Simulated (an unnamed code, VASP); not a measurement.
**Cross-check of RbCl between VASP and the unnamed code**

Wanted: the spread between two codes on one cell, functional and k mesh.

Calculated with the unnamed code; plane waves, with VASP 6.6.1 beside it; single point at PBE.

The database entry behind the starting cell differs from later determinations by our own check (about 0.5 % short), so it need not match the best structure at ambient conditions.

## Step 1: The structure

The structure is cubic, space group Fm-3m (No. 225). The conventional cell has a = 6.548 Å, b = 6.548 Å, c = 6.548 Å, α = 90.00°, β = 90.00°, γ = 90.00°. Rb has 6 Cl at 3.27 Å nearest. Cl has 6 Rb at 3.27 Å nearest. Farther neighbours and most contacts between anions are not listed.

## Step 2: VASP: single point, PBE

A single point gives forces, pressure and levels at one fixed geometry, so differences don't come from the geometry; what else differs is listed under the comparison.

Lines of VASP's logs that name or quote its potential files are left out.

File INCAR:

```
SYSTEM = RbCl
PREC = Accurate
ENCUT = 400
EDIFF = 1E-07
NELM = 100
ISMEAR = 0
SIGMA = 0.01
LREAL = .FALSE.
ALGO = Normal
GGA = PE
NBANDS = 14
LORBIT = 11
LWAVE = .FALSE.
LCHARG = .FALSE.
KPAR = 4
```

File POSCAR:

```
RbCl
1.0
    0.0000000000      3.2740000000      3.2740000000
    3.2740000000      0.0000000000      3.2740000000
    3.2740000000      3.2740000000      0.0000000000
Rb Cl
1 1
Direct
    0.0000000000      0.0000000000      0.0000000000
    0.5000000000      0.5000000000      0.5000000000
```

File KPOINTS:

```
Automatic mesh
0
Gamma
5 5 5
0 0 0
```

PAW data sets: Rb_sv and Cl (PBE family, release 64).

Command:

```console
$ mpirun -np 4 vasp_std
```

Numbers of over 12 decimals in the logs are rounded to 6 here.

What it wrote:

```text
[banner, memory and clock lines left out]
running    4 mpi-ranks, on    1 nodes
 distrk:  each k-point on    1 cores,    4 groups
 distr:  one band on    1 cores,    1 groups

 POSCAR found type information on POSCAR RbCl
 POSCAR found :  2 types and       2 ions
 LDA part: xc-table for (Slater+PW92), standard interpolation
 POSCAR, INCAR and KPOINTS ok, starting setup
 FFT: planning ... GRIDC
 FFT: planning ... GRID_SOFT
 FFT: planning ... GRID
 WAVECAR not read
 entering main loop
       N       E                     dE             d eps       ncg     rms          rms(c)
DAV:   1     0.771941786033E+02    0.77194E+02   -0.61257E+03   280   0.817E+02
DAV:   2    -0.240923925873E+01   -0.79603E+02   -0.75313E+02   440   0.171E+02
DAV:   3    -0.689056408353E+01   -0.44813E+01   -0.44658E+01   358   0.410E+01
DAV:   4    -0.701493850766E+01   -0.12437E+00   -0.12435E+00   426   0.629E+00
DAV:   5    -0.701566562102E+01   -0.72711E-03   -0.72711E-03   364   0.466E-01    0.319E+00
DAV:   6    -0.666359007205E+01    0.35208E+00   -0.52638E-01   334   0.371E+00    0.246E+00
DAV:   7    -0.664232980494E+01    0.21260E-01   -0.12732E-01   352   0.195E+00    0.144E+00
DAV:   8    -0.665625110800E+01   -0.13921E-01   -0.17104E-02   352   0.831E-01    0.159E-01
DAV:   9    -0.665756992610E+01   -0.13188E-02   -0.16393E-03   364   0.227E-01    0.102E-01
DAV:  10    -0.665808793831E+01   -0.51801E-03   -0.43843E-04   304   0.140E-01    0.130E-02
DAV:  11    -0.665810678293E+01   -0.18845E-04   -0.24824E-05   348   0.335E-02    0.887E-03
DAV:  12    -0.665811299142E+01   -0.62085E-05   -0.13728E-05   304   0.231E-02    0.399E-03
DAV:  13    -0.665811285481E+01    0.13661E-06   -0.26494E-07   370   0.355E-03    0.176E-03
DAV:  14    -0.665811285766E+01   -0.28431E-08   -0.19695E-07   296   0.285E-03
   1 F= -.66581129E+01 E0= -.66581129E+01  d E =-.703360E-12
```

OUTCAR, selected parts (step 2):

```text
ion  position               nearest neighbor table
   1  0.000  0.000  0.000-   2 3.27   2 3.27   2 3.27   2 3.27   2 3.27   2 3.27
   2  0.500  0.500  0.500-   1 3.27   1 3.27   1 3.27   1 3.27   1 3.27   1 3.27

  LATTYP: Found a face centered cubic cell.
 ALAT       =     6.5480000000

 Subroutine GETGRP returns: Found 48 space group operations
 (whereof 48 operations were pure point group operations)

The static configuration has the point symmetry O_h .

 Found     10 irreducible k-points:

   k-points           NKPTS =     10   k-points in BZ     NKDIM =     10   number of bands    NBANDS=     14

   dimension x,y,z NGX =    30 NGY =   30 NGZ =   30
   dimension x,y,z NGXF=    60 NGYF=   60 NGZF=   60

   ENCUT  =  400.0 eV  29.40 Ry    5.42 a.u.   7.55  7.55  7.55*2*pi/ulx,y,z

   NELECT =      16.0000    total number of electrons

 k-points in reciprocal lattice and weights: Automatic mesh
   0.00000000  0.00000000  0.00000000       0.008
   0.20000000  0.00000000  0.00000000       0.064
   0.40000000  0.00000000  0.00000000       0.064
   0.20000000  0.20000000  0.00000000       0.048
   0.40000000  0.20000000  0.00000000       0.192
  -0.40000000  0.20000000  0.00000000       0.192
  -0.20000000  0.20000000  0.00000000       0.096
   0.40000000  0.40000000  0.00000000       0.048
  -0.40000000  0.40000000  0.00000000       0.096
  -0.40000000  0.40000000  0.20000000       0.192

 average (electrostatic) potential at core
       1 -37.9845       2 -94.2849

 E-fermi :  -1.7759

 k-point     1 :       0.0000    0.0000    0.0000
  band No.  band energies     occupation
    ...
      4      -9.7554      2.00000
      5      -9.7554      2.00000
      6      -1.8196      2.00000
      7      -1.8196      2.00000
      8      -1.8196      2.00000
      9       3.2266      0.00000
     10       6.1836      0.00000
     11       6.1836      0.00000
     12       6.1836      0.00000
     13       7.1768      0.00000
    ...

 k-point     2 :       0.2000    0.0000    0.0000
  band No.  band energies     occupation
    ...
      4      -9.7598      2.00000
      5      -9.7448      2.00000
      6      -2.1735      2.00000
      7      -1.9474      2.00000
      8      -1.9474      2.00000
      9       4.1007      0.00000
     10       5.9844      0.00000
     11       6.6842      0.00000
     12       6.6842      0.00000
     13       7.7672      0.00000
    ...

 k-point     3 :       0.4000    0.0000    0.0000
  band No.  band energies     occupation
    ...
      4      -9.7667      2.00000
      5      -9.7281      2.00000
      6      -2.6346      2.00000
      7      -2.1403      2.00000
      8      -2.1403      2.00000
      9       5.6753      0.00000
     10       6.1184      0.00000
     11       7.9723      0.00000
     12       7.9723      0.00000
     13       9.1276      0.00000
    ...

  Total        0.5064737      0.5064737      0.5064737      0.0000000     -0.0000000      0.0000000
  in kB       11.5611621     11.5611621     11.5611621      0.0000000     -0.0000000      0.0000000
  external PRESSURE =      11.5611621 kB  Pullay stress =       0.0000000 kB

  energy-cutoff  :      400.00
  volume of cell :       70.19
      direct lattice vectors                 reciprocal lattice vectors
     0.000000000  3.274000000  3.274000000    -0.152718387  0.152718387  0.152718387
     3.274000000  0.000000000  3.274000000     0.152718387 -0.152718387  0.152718387
     3.274000000  3.274000000  0.000000000     0.152718387  0.152718387 -0.152718387

 POSITION                                       TOTAL-FORCE (eV/Angst)
 -----------------------------------------------------------------------------------
      0.00000      0.00000      0.00000         0.000000      0.000000      0.000000
      3.27400      3.27400      3.27400        -0.000000     -0.000000     -0.000000
 -----------------------------------------------------------------------------------
    total drift:                                0.000000      0.000000      0.000000

  FREE ENERGIE OF THE ION-ELECTRON SYSTEM (eV)
  ---------------------------------------------------
  free  energy   TOTEN  =        -6.6581128577 eV

  energy  without entropy=       -6.6581128577  energy(sigma->0) =       -6.65811286

 total charge
# of ion       s       p       d       tot
------------------------------------------
    1        1.940   5.358   0.024   7.321
    2        1.589   3.565   0.000   5.154
--------------------------------------------------
tot          3.529   8.923   0.024  12.475

[... 3 further parts left out ...]
```

The run ends at a pressure of 1.16 GPa.

## Step 3: unnamed code: single point, PBE

The unnamed code runs on its default PAW (the set named soft_2) files.

The same cell, functional, mesh and smearing now go to the unnamed code, which takes its cutoff from its data sets.

File input.yaml:

```yaml
crystal:
  lattice:
    - [0.0, 3.274, 3.274]
    - [3.274, 0.0, 3.274]
    - [3.274, 3.274, 0.0]
  atoms:
    - { symbol: Rb, position: [0.0, 0.0, 0.0] }
    - { symbol: Cl, position: [0.5, 0.5, 0.5] }
hamiltonian:
  xc: pbe
  pseudopotentials: { kind: paw }
kpoints:
  mp_grid: { grid: [5, 5, 5] }
scf:
  occupations: { method: gaussian, width: 0.01 }
  n_extra_bands: 4
output:
  forces: true
  stress: true
  eigenvalues: true
```

Command:

```console
$ dft run input.yaml --threads 2 --pin off --max-ram 4608MiB --backend cpu --events-out ev --progress --plain --runs-dir out
```

What it wrote:

```text
scf.n_extra_bands = 4 over 8 filled bands (N_el = 16.0): the run solves 12 bands
Engine: dft, x86_64-unknown-linux-gnu
Pseudopotentials: kind: paw
Pseudopotential: Rb, paw, valence charge 9, recommended cutoff 420 eV (normal), Rb.paw
Pseudopotential: Cl, paw, valence charge 7, recommended cutoff 420 eV (normal), Cl.paw
Functional definition: PBE
  parameter kappa = 0.804
  parameter beta = 0.066725
  exchange = pbe_x(kappa = kappa, mu = beta*pi^2/3)
  correlation = pbe_c(beta = beta)
Crystal: 2 atoms, lattice volume = 70.189 Å³
Basis set: ecut = 420 eV, 1363 PW (Γ), exchange–correlation on 64×64×64 points (8 copies of the dense FFT grid, shifted against one another)
Bands: 12, of which v1, the nominal top of the filled ones, is band 8 counted from 1 (7 counted from 0)
Symmetry: 48 space group operations
Space group: Fm-3m (ITA 225), of the structure as read, at distance tolerance 4.1e-5 Å
k-points: 10 of 125
Non-local potential: Rb, projectors of the file, l = 0: 3, l = 1: 2, l = 2: 2
Non-local potential: Cl, projectors of the file, l = 0: 2, l = 1: 2, l = 2: 2
PAW form: soft (Blöchl's): semilocal exchange-correlation on the pseudo side does not see the compensation charge
PAW one-centre angular grid: Rb, 110 points (default); XC on 64 Gauss nodes
PAW one-centre angular grid: Cl, 110 points (default); XC on 64 Gauss nodes
Initial density: superposition of atomic densities (neutral atoms: chi_scale 0, normalization atom), corrected by the library's trained network
Initial wavefunctions: pseudopotential atomic-orbital guess
Functional: x = pbe(κ = 0.804, μ = 0.219515), c = pbe(β = 0.066725)
SCF iter   1: F=—  HF=-4350.748169 eV  |F-HF|=—  |Δ(HF+E_count)|=         —  Δρ=2.36e-4  dr2=5.42e-5  ethr=1.77e-3  ⟨swp⟩=7.9  Hψ=866  notcnv=0
preconditioner: auto → none  [insulator: Δε(μ)=5.044 eV  Ē_g=13.824 eV  σ=0.010 eV  W_gap=1.00  n_scr=14 (ndim 8)  ℏωp=16.6 eV  f_vac=0.096  D(μ)=0.00/eV (n_scr^D=0)  ε∞_Penn≈2.4]
SCF iter   2: F=—  HF=-4350.748406 eV  |F-HF|=—  |Δ(HF+E_count)|=   2.37e-4  Δρ=9.71e-5  dr2=4.77e-6  ethr=3.39e-7  ⟨swp⟩=3.3  Hψ=398  notcnv=0
SCF iter   3: F=—  HF=-4350.748417 eV  |F-HF|=—  |Δ(HF+E_count)|=   1.10e-5  Δρ=3.24e-5  dr2=3.64e-7  ethr=2.98e-8  ⟨swp⟩=2.0  Hψ=210  notcnv=0
iter 4 did not close the SCF: its close was put off for the readings that it lacked (scf_convergence_deferred on its scf_iter line)
SCF iter   4: F=-4350.748419 eV  HF=-4350.748419 eV  |F-HF|=1.78e-8  |Δ(HF+E_count)|=   1.78e-6  Δρ=6.72e-6  dr2=5.11e-8  ethr=2.27e-9  ⟨swp⟩=2.0  Hψ=190  notcnv=0
iter 5 did not close the SCF: its close was put off for the readings that it lacked (scf_convergence_deferred on its scf_iter line)
SCF iter   5: F=-4350.748419 eV  HF=-4350.748419 eV  |F-HF|=3.69e-10  |Δ(HF+E_count)|=   3.82e-8  Δρ=1.62e-6  dr2=1.93e-9  ethr=3.19e-10  ⟨swp⟩=2.0  Hψ=190  notcnv=0
SCF iter   6: F=-4350.748419 eV  HF=-4350.748419 eV  |F-HF|=3.05e-10  |Δ(HF+E_count)|=   1.11e-9  Δρ=3.97e-7  dr2=4.24e-11  ethr=1.20e-11  ⟨swp⟩=1.7  Hψ=336  notcnv=0
SCF 1 converged in 6 iterations: F = -4350.748419 eV  dr2 = 4.24e-11
  greatest PAW one-centre occupation: 0.973 electrons in one spin orbital (limit 2), on the Rb atom at site 0 (counted from 0), in its partial waves of l = 0
SCF converged after 6 iterations
Free energy (F): -4350.748419 eV
Harris-Foulkes:  -4350.748419 eV  (|F-HF|=3.05e-10)
Internal energy: -4350.748419 eV  (E = F + TS)
E sigma→0 (E₀):  -4350.748419 eV
Fermi energy:    3.628244 eV
--- Per-component energies (eV) ---
  E_band       = -104.104369
  E_kinetic    = 355.262217
  E_local      = -803.388889  (includes V_loc(G=0)·N_el)
  E_nonlocal   = 201.649834
  E_hartree    = 218.439246
  E_xc         = -239.022322
  E_vxc        = -260.610811  (∫ρ·V_xc dr)
  E_paw        = -3277.349776  (= ΣΔE_a)
  E_vpaw       = -33.895264  (= ΣTr[D̂ρ^β])
  E_aug_tail   = 0.000089  (compensation charges beyond the density's cutoff)
  E_ewald      = -806.338818
  E_smearing   = -0.000000  (= −TS)
  E_closure    = 0.000000  (closes the sum)
  Σ components = -4350.748419   (vs F -4350.748419, Δ=0.00e0)
--- Forces (eV/Å), atoms counted from 1 ---
  atom   1  Rb    -0.00000000    -0.00000000    -0.00000000
  atom   2  Cl     0.00000000    -0.00000000     0.00000000
  max |Σ_I F_I| component: 6.28e-30 eV/Å
--- Stress (GPa, compression-positive) ---
        1.150534       0.000000       0.000000
        0.000000       1.150534      -0.000000
        0.000000       0.000000       1.150534
  P = ⅓ Tr σ = 1.1505 GPa (11.505 kbar)
--- Band table (eV; the first three rows and the last of 10) ---
  k-point 0: bands = [... 4 lower, -6.8293, 1.1031, 1.1031, 1.1031, 6.1533, 9.0976, 9.0976, 9.0976]
  k-point 1: bands = [... 4 lower, -6.8187, 0.7506, 0.9762, 0.9762, 7.0274, 8.8991, 9.5956, 9.5956]
  k-point 2: bands = [... 4 lower, -6.8020, 0.2910, 0.7846, 0.7846, 8.5977, 9.0395, 10.8862, 10.8862]
  k-point 9: bands = [... 4 lower, -6.8250, 0.5989, 0.8089, 0.9094, 8.3821, 9.1076, 10.3896, 11.2185]
```

The job ended after 0.46 s (2 threads of AMD EPYC 7B13 (Zen 3), shared host; peak memory 0.35 GiB; 0.74 s of CPU time).

In the SCF lines HF is the Harris–Foulkes energy and dr2 the Hartree energy of the density residual, in eV; the loop may stop once dr2 is under the threshold and the program's other checks hold. Hψ counts applications of the Hamiltonian.

The run ends at a pressure of 1.15 GPa.

## Step 4: Differences

Known differences besides the potentials themselves: the cutoff is 420 eV in the unnamed code and 400 eV in VASP; VASP leaves aspherical gradient terms in its spheres out (LASPH is not set), the unnamed code keeps them. Total energies have different zeros and are not compared.

The two programs side by side:

```
              quantity  unnamed  VASP  difference
        pressure (GPa)    1.15   1.16       -0.01
gap on the k mesh (eV)   5.050  5.046      +0.004
```

A gap on the mesh is an upper bound, since the band edges may lie between its points.

## Step 5: Outcome

```yaml
difference_in_gap_on_the_k_mesh_single_point_pbe: 0.0040 eV
```

In words: The difference in gap on the k mesh is 0.0040 eV (single point, PBE), within the 0.08 eV picked in this series as the mark of a large difference. How closely two codes agree says nothing of how well the functional describes the real material.

[Lines on the potential files, build, host, timing and source positions are cut from VASP's logs without a mark.]

[Logs are printed without paths, hosts, clocks, repeated set-up lines and the standing remarks that a program may print on its own settings, such as how far it seeks lower states.]

[Hosts, paths, dates, database ids (printed as entryN), source tags and the programs' standing remarks are cut or masked in the printed files.]
